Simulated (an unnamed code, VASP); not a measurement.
# Cross-check of BaZrO3 between VASP and the unnamed code, part 2 of 2

One calculation is typed for both programs; each brings its own data sets and cutoff. How far apart do they land? The cell is taken from a series of VASP runs on this material, whose earlier steps may have relaxed, scaled or displaced it; both programs get it as it stands.

VASP 6.6.1 and the unnamed code.

So far: The structure; VASP: zone-centre phonons, LDA.

## (3) the unnamed code: zone-centre phonons, LDA

Level of this step: the unnamed code beside VASP: Kohn-Sham DFT, plane waves, LDA (unnamed code).

The unnamed code runs on its default PAW (the set named soft_2) files.

The same cell, functional (in two slightly different forms), mesh and smearing now go to the unnamed code, which takes its cutoff from its data sets.

Contents of input.yaml:

```yaml
crystal:
  lattice:
    - [4.1592118745, 0.0, 0.0]
    - [0.0, 4.1592118745, 0.0]
    - [0.0, 0.0, 4.1592118745]
  atoms:
    - { symbol: Ba, position: [0.0, 0.0, 0.0] }
    - { symbol: Zr, position: [0.5, 0.5, 0.5] }
    - { symbol: O, position: [0.5, 0.5, 0.0] }
    - { symbol: O, position: [0.5, 0.0, 0.5] }
    - { symbol: O, position: [0.0, 0.5, 0.5] }
hamiltonian:
  xc: lda
  pseudopotentials: { kind: paw }
kpoints:
  mp_grid: { grid: [6, 6, 6] }
scf:
  occupations: { method: gaussian, width: 0.03 }
phonons:
  method: dfpt
  qpoints: [[0, 0, 0]]
```

The run is started by

```sh
> dft run input.yaml --threads 4 --pin off --max-ram 9216MiB --backend cpu --events-out ev --progress --plain --runs-dir out
```

Numbers of over 12 decimals in the logs are rounded to 6 here.

The log of the run:

```text
zone centre: on kpoints.mp_grid the ground state, and the responses unless they are solved on pairs of k-points, stand on 64 of the mesh's 216 k-points, reduced under 8 symmetry operations, with k and −k counted as one. Each operation leaves every solved displacement unchanged or reverses it
Engine: dft, aarch64-unknown-linux-gnu
Pseudopotentials: kind: paw
Pseudopotential: Ba, paw, valence charge 10, recommended cutoff 420 eV (normal), Ba.paw
Pseudopotential: Zr, paw, valence charge 12, recommended cutoff 420 eV (normal), Zr.paw
Pseudopotential: O, paw, valence charge 6, recommended cutoff 420 eV (normal), O.paw
Functional definition: SPW92
  exchange = slater_x
  correlation = pw_c
Crystal: 5 atoms, lattice volume = 71.950 Å³
Basis set: ecut = 420 eV, 1365 PW (Γ), exchange–correlation on 60×60×60 points (8 copies of the dense FFT grid, shifted against one another)
Bands: 25, of which v1, the nominal top of the filled ones, is band 20 counted from 1 (19 counted from 0)
Symmetry: 48 space group operations
k-points: 64 of 216 (irreducible under 8 space group operations)
Non-local potential: Ba, projectors of the file, l = 0: 3, l = 1: 2, l = 2: 2, l = 3: 2
Non-local potential: Zr, projectors of the file, l = 0: 3, l = 1: 2, l = 2: 2, l = 3: 2
Non-local potential: O, projectors of the file, l = 0: 2, l = 1: 2, l = 2: 1
PAW form: soft (Blöchl's): semilocal exchange-correlation on the pseudo side does not see the compensation charge
PAW frozen core: Ba, regenerated for the run's functional, and the local potential with it (the file was generated under x = pbe(κ = 0.804, μ = 0.219515), c = pbe(β = 0.066725))
PAW frozen core: Zr, regenerated for the run's functional, and the local potential with it (the file was generated under x = pbe(κ = 0.804, μ = 0.219515), c = pbe(β = 0.066725))
PAW frozen core: O, regenerated for the run's functional, and the local potential with it (the file was generated under x = pbe(κ = 0.804, μ = 0.219515), c = pbe(β = 0.066725))
PAW one-centre angular grid: Ba, 194 points (default); XC on 64 Gauss nodes
PAW one-centre angular grid: Zr, 590 points (default); XC on 64 Gauss nodes
PAW one-centre angular grid: O, 110 points (default); XC on 64 Gauss nodes
Initial density: superposition of atomic densities (neutral atoms: chi_scale 0, normalization atom), corrected by the library's trained network
Initial wavefunctions: pseudopotential atomic-orbital guess
Functional: x = slater, c = lda
SCF iter   1: F=—  HF=-11532.432560 eV  |F-HF|=—  |Δ(HF+E_count)|=         —  Δρ=1.65e-2  dr2=1.83e-1  ethr=1.77e-3  ⟨swp⟩=7.2  Hψ=8521  notcnv=0
preconditioner: auto → Resta (q_TF=auto, 2.474 Å⁻¹)  ε∞=3.8  [insulator: Δε(μ)=2.916 eV  Ē_g=16.004 eV  σ=0.030 eV  W_gap=1.00  n_scr=18 (ndim 8)  ℏωp=27.0 eV  f_vac=0.000  D(μ)=0.00/eV (n_scr^D=0)  ε∞_Penn≈3.8]
SCF iter   2: F=—  HF=-11532.391640 eV  |F-HF|=—  |Δ(HF+E_count)|=   4.09e-2  Δρ=6.00e-3  dr2=1.25e-2  ethr=4.58e-4  ⟨swp⟩=2.5  Hψ=3151  notcnv=0  defer=60
SCF iter   3: F=—  HF=-11532.388405 eV  |F-HF|=—  |Δ(HF+E_count)|=   3.24e-3  Δρ=2.07e-3  dr2=1.56e-3  ethr=3.12e-5  ⟨swp⟩=2.0  Hψ=2728  notcnv=0  defer=64
SCF iter   4: F=—  HF=-11532.387981 eV  |F-HF|=—  |Δ(HF+E_count)|=   4.24e-4  Δρ=2.17e-4  dr2=1.90e-5  ethr=3.91e-6  ⟨swp⟩=2.2  Hψ=2492  notcnv=0  defer=64
SCF iter   5: F=—  HF=-11532.387982 eV  |F-HF|=—  |Δ(HF+E_count)|=   1.03e-6  Δρ=2.61e-5  dr2=4.76e-7  ethr=4.74e-8  ⟨swp⟩=1.9  Hψ=1974  notcnv=0  defer=64
SCF iter   6: F=—  HF=-11532.387981 eV  |F-HF|=—  |Δ(HF+E_count)|=   8.63e-7  Δρ=5.08e-6  dr2=1.73e-8  ethr=1.19e-9  ⟨swp⟩=2.2  Hψ=2725  notcnv=0  defer=64
SCF iter   7: F=—  HF=-11532.387981 eV  |F-HF|=—  |Δ(HF+E_count)|=   8.11e-9  Δρ=9.00e-7  dr2=5.30e-10  ethr=4.33e-11  ⟨swp⟩=2.0  Hψ=2316  notcnv=0  defer=64
SCF iter   8: F=—  HF=-11532.387981 eV  |F-HF|=—  |Δ(HF+E_count)|=  1.42e-10  Δρ=1.38e-7  dr2=1.09e-11  ethr=1.33e-12  ⟨swp⟩=2.1  Hψ=2348  notcnv=0  defer=64
SCF iter   9: F=-11532.387981 eV  HF=-11532.387981 eV  |F-HF|=1.82e-12  |Δ(HF+E_count)|=  3.64e-12  Δρ=1.29e-8  dr2=7.14e-14  ethr=1.00e-12  ⟨swp⟩=11.2  Hψ=8693  notcnv=0
SCF 1 converged in 9 iterations: F = -11532.387981 eV  dr2 = 7.14e-14
  greatest PAW one-centre occupation: 0.997 electrons in one spin orbital (limit 2), on the Zr atom at site 1 (counted from 0), in its partial waves of l = 0
DFPT response loops at Γ: preconditioner auto → none (the input reference at scf.mixing.eps_inf says where Resta's filter doesn't serve); β = 0.50; Broyden in place of MSR1
SCF converged after 9 iterations
Free energy (F): -11532.387981 eV
Harris-Foulkes:  -11532.387981 eV  (|F-HF|=1.82e-12)
Internal energy: -11532.387981 eV  (E = F + TS)
E sigma→0 (E₀):  -11532.387981 eV
Fermi energy:    11.342267 eV
--- Per-component energies (eV) ---
  E_band       = -89.403141
  E_kinetic    = 1031.962875
  E_local      = -1919.102339  (includes V_loc(G=0)·N_el)
  E_nonlocal   = 289.074715
  E_hartree    = 675.830594
  E_xc         = -549.736871
  E_vxc        = -612.453901  (∫ρ·V_xc dr)
  E_paw        = -8346.783029  (= ΣΔE_a)
  E_vpaw       = -230.553330  (= ΣTr[D̂ρ^β])
  E_aug_tail   = 0.007654  (compensation charges beyond the density's cutoff)
  E_ewald      = -2714.585261
  E_core_change = 0.943681  (= ΣΔE_core)
  E_smearing   = -0.000000  (= −TS)
  E_closure    = -0.000000  (closes the sum)
  Σ components = -11532.387981   (vs F -11532.387981, Δ=0.00e0)
--- Band table (eV; the first three rows and the last of 64) ---
  k-point 0: bands = [... 16 lower, 8.7011, 9.5897, 9.5897, 9.5897, 12.9320, 12.9320, 12.9320, 14.4076, ... 1 higher]
  k-point 1: bands = [... 16 lower, 8.5034, 8.9047, 9.5036, 9.5036, 13.0176, 13.5659, 13.5659, 14.8468, ... 1 higher]
  k-point 2: bands = [... 16 lower, 8.1605, 8.1723, 9.3996, 9.3996, 13.2099, 14.8386, 14.8386, 15.7607, ... 1 higher]
  k-point 63: bands = [... 16 lower, 7.2347, 9.7526, 9.7526, 9.7526, 15.8591, 15.8591, 15.8591, 16.9203, ... 1 higher]
--- Phonons (Γ-DFPT): 4 representative perturbations + reference, on 64 of 216 k-points (Σ response iterations 12) ---
  k mesh reduced under 8 symmetry operations, with k and −k counted as one. Each operation leaves every solved displacement unchanged or reverses it
  ASR residual: 2.588e-5 → 0.000e0 eV/Å²; symmetrization residual: 2.128e-6 eV/Å²
  ASR residual per site (eV/Å²): 5.38e-10 2.59e-5 7.05e-6 7.05e-6 7.05e-6
  Γ frequencies (cm⁻¹): 0.00 0.00 0.00 87.03 87.03 87.03 169.45 169.45 169.45 192.56 192.56 192.56 515.44 515.44 515.44
  non-analytic LO–TO correction: not included (Born effective charges unavailable; polar crystals: no LO–TO splitting at Γ)
--- Phonons (arbitrary-q DFPT): 1 explicit q-point ---
  q = [0, 0, 0] (of the zone-centre solve; hermiticity 3.16e-7, symmetrization 1.71e-14): -0.00 0.00 0.00 87.03 87.03 87.03 169.45 169.45 169.45 192.56 192.56 192.56 515.44 515.44 515.44
  sum rule: each row above includes the acoustic sum rule's correction from the zone centre's row sums; it moved no ω² by more than (0.35 cm⁻¹)²
```

It took 16 s on 4 threads of Arm Neoverse V1, shared host; peak memory 0.75 GiB; 57 s of CPU time.

Reading the cycles: dr2 is the Hartree energy of the density residual (eV), the measure of convergence; HF is the Harris–Foulkes estimate of the energy, which meets the free energy F at convergence.

## (4) Side by side

Known differences besides the potentials themselves: the two LDA forms differ slightly; the cutoff is 420 eV in the unnamed code and 520 eV in VASP; VASP's log shows a relativistic correction to its local exchange, the unnamed code's none; VASP uses finite displacements, the unnamed code perturbation theory. Total energies have different zeros and are not compared.

The two programs side by side:

```csv
quantity,unnamed code,VASP,difference
optical mode 1 to 3 (cm⁻¹),87.0,105.4,-17.46 %
optical mode 4 to 6 (cm⁻¹),169.4,178.4,-5.03 %
optical mode 7 to 9 (cm⁻¹),192.6,196.5,-2.00 %
optical mode 10 to 12 (cm⁻¹),515.4,523.3,-1.50 %
```

Modes are paired by rising frequency and degeneracy, not by their patterns, so a pair may still set unlike modes beside each other.

## (5) Other set-ups

Further runs change the set-up of one program: the unnamed code's method, potentials or start, or VASP's data sets, cutoff or form of LDA. The table gives the unnamed code less VASP for each quantity, since a change that brings one quantity closer may part another.

```csv
run,optical mode 1 to 3 (%),optical mode 4 to 6 (%),optical mode 7 to 9 (%),optical mode 10 to 12 (%)
as above,-17,-5.0,-2.0,-1.5
cores kept as stored,-17,-5.1,-2.0,-1.4
The unnamed code's larger PAW set (cutoff 900 eV),-17,-4.9,-2.0,-1.5
norm-conserving potentials (cutoff 1143 eV),-19,-5.2,-1.9,-1.5
```

Wall times of the further runs, in the table's order: the unnamed code 15 s, the unnamed code 41 s and the unnamed code 55 s, on 4 threads of Arm Neoverse V1, shared host.

## (6) the unnamed code: zone-centre phonons, r2SCAN

Second derivatives magnify differences that forces hide, and they need a tight electronic threshold. The cell compared in this pair holds 74.82 Å³, against 71.95 Å³ for the pair before.

The cell is taken from a series of VASP runs on this material, whose earlier steps may have relaxed, scaled or displaced it; both programs get it as it stands.

input.yaml, the sections that differ from step 3:

```yaml
crystal:
  lattice:
    - [4.2138790154, 0.0, 0.0]
    - [0.0, 4.2138790154, 0.0]
    - [0.0, 0.0, 4.2138790154]
  atoms:
    - { symbol: Ba, position: [0.0, 0.0, 0.0] }
    - { symbol: Zr, position: [0.5, 0.5, 0.5] }
    - { symbol: O, position: [0.5, 0.5, 0.0] }
    - { symbol: O, position: [0.5, 0.0, 0.5] }
    - { symbol: O, position: [0.0, 0.5, 0.5] }
hamiltonian:
  xc: r2scan
  pseudopotentials: { kind: paw }
# kpoints, scf, phonons: as in step 3
```

The log of the run:

```text
[...]
Crystal: 5 atoms, lattice volume = 74.825 Å³
Basis set: ecut = 500 eV, 1935 PW (Γ), exchange–correlation on 256×256×256 points (512 copies of the dense FFT grid, shifted against one another)
Bands: 25, of which v1, the nominal top of the filled ones, is band 20 counted from 1 (19 counted from 0)
Symmetry: 48 space group operations
k-points: 80 of 216 (irreducible under 2 space group operations, time reversal used)
[...]
k-point 2: bands = [... 16 lower, 7.8123, 7.8427, 8.8766, 8.8766, 13.2838, 14.7756, 14.7756, 15.8063, ... 1 higher]
  k-point 79: bands = [... 16 lower, 6.8095, 9.3132, 9.3132, 9.3132, 15.9460, 15.9460, 15.9460, 16.7187, ... 1 higher]
[...]
ASR residual: 7.178e-5 → 0.000e0 eV/Å²; symmetrization residual: 7.172e-6 eV/Å²
  ASR residual per site (eV/Å²): 2.87e-6 4.54e-5 7.18e-5 7.18e-5 7.18e-5
[...]
--- Phonons (arbitrary-q DFPT): 1 explicit q-point ---
[...]
[key lines of the parts left out:]
SCF converged after 9 iterations
Free energy (F): -11875.422204 eV
Fermi energy:    11.170946 eV
```

Run time: 80 s. Hardware: 4 threads; peak memory 4.2 GiB; 5.1 min of CPU time.

## (7) VASP: zone-centre phonons, r2SCAN

The same cell, functional, mesh and smearing now go to VASP, with its own data sets and cutoff.

Contents of INCAR:

```
SYSTEM = BaZrO3
PREC = Accurate
ENCUT = 520
EDIFF = 1E-08
NELM = 100
ISMEAR = 0
SIGMA = 0.03
LREAL = .FALSE.
ALGO = Normal
METAGGA = R2SCAN
LASPH = .TRUE.
NBANDS = 26
LORBIT = 11
LWAVE = .FALSE.
LCHARG = .FALSE.
KPAR = 4
IBRION = 6
NFREE = 2
POTIM = 0.015
NSW = 1
ISIF = 2
```

Contents of POSCAR:

```
BaZrO3
1.0
    4.2138790154      0.0000000000      0.0000000000
    0.0000000000      4.2138790154      0.0000000000
    0.0000000000      0.0000000000      4.2138790154
Ba Zr O
1 1 3
Direct
    0.0000000000      0.0000000000      0.0000000000
    0.5000000000      0.5000000000      0.5000000000
    0.5000000000      0.5000000000      0.0000000000
    0.5000000000      0.0000000000      0.5000000000
    0.0000000000      0.5000000000      0.5000000000
```

Contents of KPOINTS:

```
Automatic mesh
0
Gamma
6 6 6
0 0 0
```

PAW data sets: Ba_sv, Zr_sv and O (PBE family, release 64).

The run is started by

```sh
> mpirun -np 4 vasp_std
```

The log of the run:

```text
[banner, memory and clock lines left out]
running    4 mpi-ranks, on    1 nodes
[...]
|                                                                             |
|               ----> ADVICE to this user running VASP <----                  |
|                                                                             |
|     You enforced a specific xc type in the INCAR file but a different       |
|     [... a line on the potential file left out ...]
|     I HOPE YOU KNOW WHAT YOU ARE DOING!                                     |
|                                                                             |

 LDA part: xc-table for (None), standard interpolation
 POSCAR, INCAR and KPOINTS ok, starting setup
[...]
entering main loop
       N       E                     dE             d eps       ncg     rms          rms(c)
DAV:   1     0.271420922679E+03    0.27142E+03   -0.22497E+04  1040   0.154E+03
DAV:   2    -0.842243656527E+02   -0.35565E+03   -0.34809E+03  1296   0.381E+02
DAV:   3    -0.106623414098E+03   -0.22399E+02   -0.22334E+02  1754   0.894E+01
DAV:   4    -0.107235462230E+03   -0.61205E+00   -0.61096E+00  1450   0.117E+01
[...]
DAV:  16    -0.851074093950E+02    0.66962E-06   -0.56530E-07  1284   0.425E-03    0.363E-04
DAV:  17    -0.851074095178E+02   -0.12279E-06   -0.22050E-08  1130   0.969E-04    0.215E-04
DAV:  18    -0.851074095272E+02   -0.94396E-08   -0.93116E-10   616   0.259E-04
   1 F= -.85107410E+02 E0= -.85107410E+02  d E =-.114338E-37
[... from here on, the cycles between the ionic steps are left out ...]
   2 F= -.85106953E+02 E0= -.85106953E+02  d E =-.103982E-37
   3 F= -.85106953E+02 E0= -.85106953E+02  d E =-.104119E-37
   4 F= -.85106469E+02 E0= -.85106469E+02  d E =-.495621E-38
   5 F= -.85106469E+02 E0= -.85106469E+02  d E =-.494876E-38
   6 F= -.85107065E+02 E0= -.85107065E+02  d E =-.103616E-37
   7 F= -.85107065E+02 E0= -.85107065E+02  d E =-.103008E-37
   8 F= -.85106079E+02 E0= -.85106079E+02  d E =-.623581E-38
   9 F= -.85106079E+02 E0= -.85106079E+02  d E =-.620120E-38
 Finite differences progress:
  Degree of freedom:   4/  4
  Displacement:        2/  2
  Total:               8/  8
```

From OUTCAR (step 7):

```text
 POSITION                                       TOTAL-FORCE (eV/Angst)
 -----------------------------------------------------------------------------------
      0.00000      0.00000      0.00000        -0.000000      0.000000     -0.018361
      2.10694      2.10694      2.10694        -0.000000      0.000000     -0.055041
      2.10694      2.10694     -0.01500         0.000000      0.000000      0.177924
      2.10694      0.00000      2.10694         0.000000      0.000000     -0.052261
      0.00000      2.10694      2.10694        -0.000000      0.000000     -0.052261
 -----------------------------------------------------------------------------------
    total drift:                               -0.000000     -0.000000      0.000437

  FREE ENERGIE OF THE ION-ELECTRON SYSTEM (eV)
  ---------------------------------------------------
  free  energy   TOTEN  =       -85.1060786949 eV

  energy  without entropy=      -85.1060786949  energy(sigma->0) =      -85.10607869

[... 1 part as in an earlier step ...]

[... 1 further part left out ...]
[key lines of the parts left out:]
E-fermi :   3.6390
```

## (8) Comparison

What differs besides the data sets and the points named for the pairs above, as far as they apply: VASP keeps PBE cores, the unnamed code makes them for the functional; the cutoff is 500 eV in the unnamed code and 520 eV in VASP. Total energies have different zeros and are not compared.

Both answers:

```csv
quantity,unnamed code,VASP,difference
optical mode 1 to 3 (cm⁻¹),101.5,113.3,-10.47 %
optical mode 4 to 6 (cm⁻¹),195.8,200.6,-2.40 %
optical mode 7 to 9 (cm⁻¹),199.7,207.1,-3.54 %
optical mode 10 to 12 (cm⁻¹),487.5,492.8,-1.09 %
```

Modes are paired by rising frequency and degeneracy, not by their patterns, so a pair may still set unlike modes beside each other.

## (9) Other set-ups

Further runs change the set-up of one program: the unnamed code's method, potentials or start, or VASP's data sets, cutoff or form of LDA. The table gives the unnamed code less VASP for each quantity, since a change that brings one quantity closer may part another.

```csv
run,optical mode 1 to 3 (%),optical mode 4 to 6 (%),optical mode 7 to 9 (%),optical mode 10 to 12 (%)
as above,-10,-2.4,-3.5,-1.1
cores kept as stored,-10,-2.4,-3.5,-1.1
The unnamed code's all-electron LAPW method,-10.0,-2.3,-3.3,-1.1
The unnamed code's larger PAW set (cutoff 900 eV),-10,-2.4,-3.4,-1.2
norm-conserving potentials (cutoff 1290 eV),-10,-2.3,-3.4,-1.1
```

Wall times of the further runs, in the table's order: the unnamed code 78 s, the unnamed code 2.4 min, the unnamed code 4.1 min and the unnamed code 5.4 min, on 4 threads of Arm Neoverse V1, shared host.

## (10) Summary of results

```yaml
r_m_s_difference_of_the_optical_zone_centre_modes_each_program_s_sorted_by_frequency_zone_centre_phonons_lda: 11 cm⁻¹
difference_in_optical_mode_1_to_3_zone_centre_phonons_lda: -17.5 %
r_m_s_difference_of_the_optical_zone_centre_modes_each_program_s_sorted_by_frequency_zone_centre_phonons_r2scan: 7.8 cm⁻¹
difference_in_optical_mode_1_to_3_zone_centre_phonons_r2scan: -10.5 %
```

The r.m.s. difference of the optical zone-centre modes, each program's sorted by frequency is 11 cm⁻¹ (zone-centre phonons, LDA). Among the rows given in per cent, the largest difference of the zone-centre phonons, LDA pair is in optical mode 1 to 3, -17.5 %. For zone-centre phonons, LDA, no further run moves any of the tabulated differences by more than a quarter of its size. Among the rows given in per cent, the largest difference of the zone-centre phonons, r2SCAN pair is in optical mode 1 to 3, -10.5 %. For zone-centre phonons, r2SCAN, no further run moves any of the tabulated differences by more than a quarter of its size. 1 further run of this series is not shown here. Such differences can come from data sets, numerical settings and the points named under the comparisons, not from the functional's error against experiment.

[Lines on the potential files, build, host, timing and source positions are cut from VASP's logs without a mark.]

[Logs are printed without paths, hosts, clocks, repeated set-up lines and the standing remarks that a program may print on its own settings, such as how far it seeks lower states.]

[Hosts, paths, dates, database ids (printed as entryN), source tags and the programs' standing remarks are cut or masked in the printed files.]
